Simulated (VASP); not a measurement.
# A slab model of the (0 0 1) face of NbAs, part 2 of 2

Wanted: how the (0 0 1) face of NbAs relaxes, and what it costs to take an electron out. The start is a cell from a database of measured crystal structures.

VASP 6.6.1, plane waves and PAW; the level of theory is named at each step.

So far. Step 3 (Surface relaxation): The run ended after 12 ionic steps, 0.073 eV below its first step, once the forces on the free atoms met EDIFFG = -0.03. Step 4 (Potential and states of the slab): The vacuum level lies 3.93 eV above the Fermi level at the upper face; the two faces differ by 1.07 eV, the step that the slab's dipole of -0.070 e·Å makes.

### Step 7. The slab in a field, field -0.1 (continued)

Force by atom:

```csv
atom,x (eV/Å),y (eV/Å),z (eV/Å),size
As1,0.000,0.000,-0.081,0.081
As2,0.000,0.000,0.286,0.286
As3,0.000,0.000,0.005,0.005
As4,0.000,0.000,-0.022,0.022
Nb5,0.000,0.000,-0.132,0.132
Nb6,0.000,0.000,-0.020,0.020
Nb7,0.000,0.000,-0.004,0.004
Nb8,0.000,0.000,-0.033,0.033
```

Energy at zero smearing: -65.58574 eV.

### Step 8. The slab in a field, field 0.1

INCAR reads:

```
SYSTEM = NbAs
PREC = Normal
ENCUT = 300
EDIFF = 1E-06
NELM = 120
ISMEAR = 0
SIGMA = 0.05
LREAL = .FALSE.
ALGO = Fast
GGA = PE
IVDW = 12
NBANDS = 40
LASPH = .TRUE.
LORBIT = 11
LWAVE = .FALSE.
LCHARG = .FALSE.
KPAR = 2
IDIPOL = 3
LDIPOL = .TRUE.
DIPOL = 0.5 0.5 0.5
EFIELD = 0.1
LVHAR = .TRUE.
```

POSCAR reads:

```
NbAs
1.0
    3.4517000000      0.0000000000      0.0000000000
    0.0000000000      3.4517000000      0.0000000000
    0.0000000000      0.0000000000     24.7411200000
As Nb
4 4
Direct
    0.0000000000      0.0000000000      0.3031390700
    0.5000000000      0.0000000000      0.4211612100
    0.5000000000      0.5000000000      0.5395885893
    0.0000000000      0.5000000000      0.6585313029
    0.5000000000      0.5000000000      0.3427945100
    0.0000000000      0.5000000000      0.4608166500
    0.0000000000      0.0000000000      0.5784624301
    0.5000000000      0.0000000000      0.6918463089
```

KPOINTS reads:

```
Automatic mesh
0
Gamma
8 8 1
0 0 0
```

Potentials, in the order of the species: As and Nb_pv (PBE family, release 64).

The run is started by

```bash
> mpirun -np 2 vasp_std
```

Wall time 60 s (2 MPI ranks of AMD EPYC 9R45, shared host); peak memory 0.44 GiB.

Numbers from this step:

```yaml
electronic_cycles: 33
free_energy_toten: -65.5757 eV
energy_at_zero_smearing: -65.5716 eV
fermi_energy: 0.6452 eV
dipole_moment: 0, 0, 0.01869 e·Å
```

Zero at the Fermi level. The planar average of the electrostatic potential by height:

```csv
height (Å),planar average of the electrostatic potential (eV)
0.0,4.52
0.5,5.56
1.0,5.51
1.5,5.46
2.0,5.41
2.5,5.36
3.0,5.31
3.5,5.26
4.0,5.21
4.5,5.15
5.0,5.07
5.5,4.90
6.0,4.36
6.5,2.40
7.0,-4.86
7.5,-9.66
8.0,-10.7
8.5,-6.12
9.0,-3.16
9.5,-1.18
10.0,-6.48
10.5,-10.3
11.0,-10.3
11.5,-5.86
12.0,-2.73
12.5,-1.36
13.0,-7.22
13.5,-10.9
14.0,-9.59
14.5,-5.41
15.0,-2.20
15.5,-1.78
16.0,-8.38
16.5,-12.2
17.0,-9.29
17.5,-4.63
18.0,-0.943
18.5,2.09
19.0,3.28
19.5,3.68
20.0,3.80
20.5,3.81
21.0,3.78
21.5,3.74
22.0,3.69
22.5,3.64
23.0,3.60
23.5,3.55
24.0,3.50
24.5,3.74
```

Force by atom:

```csv
atom,x (eV/Å),y (eV/Å),z (eV/Å),size
As1,0.000,0.000,-0.067,0.067
As2,0.000,0.000,0.288,0.288
As3,0.000,0.000,0.006,0.006
As4,0.000,0.000,-0.028,0.028
Nb5,0.000,0.000,-0.152,0.152
Nb6,0.000,0.000,-0.017,0.017
Nb7,0.000,0.000,-0.010,0.010
Nb8,0.000,0.000,-0.021,0.021
```

Energy at zero smearing: -65.57163 eV.

### Step 9. The slab in a field, field 0.2

Edit INCAR of step 8 so:

```diff
@@ -20,3 +20,3 @@
 DIPOL = 0.5 0.5 0.5
-EFIELD = 0.1
+EFIELD = 0.2
 LVHAR = .TRUE.
```

POSCAR is that of step 8.

KPOINTS is that of step 8.

The run is started by

```bash
> mpirun -np 2 vasp_std
```

Run time: 63 s. Hardware: 2 MPI ranks; peak memory 0.44 GiB.

Energy at zero smearing: -65.57795 eV.

### Step 10. Comparing the runs

Times are for 2 MPI ranks of AMD EPYC 9R45, shared host. The series side by side:

```csv
no.,field,electronic cycles,pressure (GPa),time,memory (GiB)
1,-0.1,37,-1.0000,68 s,0.43
2,0.1,33,-1.012,60 s,0.44
3,0.2,34,-1.019,63 s,0.44
```

The planar average of the electrostatic potential (-0.1) oscillates, so the rows of the table below give means over windows of 1 Å about each position, cut where the curve ends. Its maxima inside the range that stand out by 2 % of the span (Å: eV): 4.9: 4.83, 9.5: -1.18, 12.4: -1.11, 15.3: -0.967. Its minima: 7.8: -11.3, 10.8: -11.5, 13.7: -11.6, 16.6: -12.5.

The runs together. The planar average of the electrostatic potential by height; means over each step:

```csv
height (Å),-0.1 (eV),0.1 (eV),0.2 (eV)
0,4.41,5.22,5.62
1,4.48,5.51,6.03
2,4.58,5.41,5.83
3,4.68,5.31,5.63
4,4.77,5.21,5.43
5,4.82,5.06,5.19
6,4.04,4.12,4.16
7,-4.21,-4.20,-4.19
8,-9.53,-9.53,-9.53
9,-3.31,-3.31,-3.31
10,-6.00,-6.00,-6.00
11,-9.39,-9.39,-9.38
12,-3.00,-3.00,-3.00
13,-6.66,-6.66,-6.66
14,-9.10,-9.10,-9.10
15,-2.63,-2.63,-2.62
16,-7.76,-7.76,-7.76
17,-9.09,-9.10,-9.10
18,-1.05,-1.02,-1.01
19,3.12,3.14,3.16
20,3.88,3.78,3.74
21,4.06,3.78,3.65
22,4.17,3.69,3.47
23,4.27,3.60,3.27
24,4.37,3.52,3.11
```

### Step 11. Derived quantities

This step: slab, PBE + D3(BJ); plane waves and PAW (VASP 6.6.1).

Derived from the runs above.

This step gave:

* surface energy, as cut: 2.662 J/m²
* relaxation gain: 0.09859 J/m²
* surface energy, relaxed: 2.564 J/m²
* polarisability per area of the slab or monolayer: 1.073 Å

VASP counts both for electrons: a positive EFIELD is a field along -c, and a positive dipole, in electrons times A, points along -c. Field, by row:

```csv
EFIELD (eV/Å),dipole along z (e Å),energy change (eV)
-0.1,-0.1587,-0.0115
0,-0.07007,0
0.1,0.01869,0.002608
0.2,0.1078,-0.003712
```

The surface energy as cut is the slab's energy at the first step, less 8 times the bulk energy an atom (-8.6826 eV), over twice the area of 11.91 Å².

The polarisability is the slope of the dipole against the field, as a volume for each unit of area.

### Step 12. Results

```yaml
surface_energy_relaxed: 2.56 J/m²
surface_energy_as_cut: 2.66 J/m²
work_function_of_the_clean_slab: 3.93 eV
polarisability_per_area_of_the_slab_or_monolayer: 1.07 Å
```

What this shows: The work function is 3.93 eV at the upper face and 4.99 eV at the lower, which was held as cut. The surface costs 2.56 J/m²; for a metal this figure can move by about 0.1 J/m² with the k mesh. Relaxing the upper layers lowers the surface energy from 2.66 to 2.56 J/m². The value as cut is the mean over both faces, and the gain of the relaxation is booked to the faces that were free. The atom that ends on top (Nb) moved inwards by 0.12 Å. The two faces are unlike, so this surface energy mixes both and is that of neither alone. The cell in the plane was kept as given and was not relaxed here.

[Lines on the potential files, build, host, timing and source positions are cut from VASP's logs without a mark.]

[Logs are printed without paths, hosts, clocks, repeated set-up lines and the standing remarks that a program may print on its own settings, such as how far it seeks lower states.]

[Hosts, paths, dates, database ids (printed as entryN), source tags and the programs' standing remarks are cut or masked in the printed files.]

[Runs that stopped without an error message from VASP are left out.]

[In band tables of VASP the shares of atoms and orbitals are scaled to a sum of 1 inside the atoms' spheres.]
